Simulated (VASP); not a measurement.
Here is a VASP 6.6.1 calculation.

The input POSCAR:

```
RbCaH3
1.0
    4.4251354200      0.0000000000      0.0000000000
    0.0000000000      4.4251354200      0.0000000000
    0.0000000000      0.0000000000      4.4251354200
Rb Ca H
1 1 3
Direct
    0.0000000000      0.0000000000      0.0000000000
    0.5000000000      0.5000000000      0.5000000000
    0.0000000000      0.5000000000      0.5000000000
    0.5000000000      0.0000000000      0.5000000000
    0.5000000000      0.5000000000      0.0000000000
```

INCAR.step1

```
SYSTEM = RbCaH3
PREC = Accurate ; ENCUT = 520
ISMEAR = -1 ; SIGMA = 0.02
LREAL = .FALSE. ; LASPH = .TRUE.
NELM = 60 ; GGA = PE
ALGO = Normal ; EDIFF = 1E-4
LWAVE = .TRUE. ; LCHARG = .FALSE.
```

INCAR.step2

```
SYSTEM = RbCaH3
PREC = Accurate ; ENCUT = 520
EDIFF = 1E-6 ; ISMEAR = -1
SIGMA = 0.02 ; LREAL = .FALSE.
LASPH = .TRUE. ; NELM = 60
ALGO = Normal ; ISIF = 2
LWAVE = .FALSE. ; LCHARG = .FALSE.
METAGGA = R2SCAN ; LMIXTAU = .TRUE.
IBRION = 2 ; NSW = 50
EDIFFG = -0.01 ; ISTART = 1
```

Contents of KPOINTS:

```
regular mesh
0
G
  6 6 6
  0 0 0
```

Potentials or basis: VASP PAW PBE potentials, release 64 (Rb_sv, Ca_sv, H).

The run is started by

```sh
$ cat potpaw_PBE.64/Rb_sv/POTCAR potpaw_PBE.64/Ca_sv/POTCAR potpaw_PBE.64/H/POTCAR > POTCAR
$ cp INCAR.step1 INCAR
$ mpirun -np 1 vasp_std > vasp.out
$ cp INCAR.step2 INCAR
$ mpirun -np 1 vasp_std > vasp.out
```

(1) What does it give for the band gap on the k mesh?

## Answers

(1) 3.71 eV, direct.

Caveat: the relaxation stopped at its first step, so nothing moved.

Timing: the r2SCAN relaxation behind this (5 atoms in its input) took 3.2 min (wall time) on one MPI rank of AMD EPYC 9755. The host was shared with other jobs, which can slow a run.
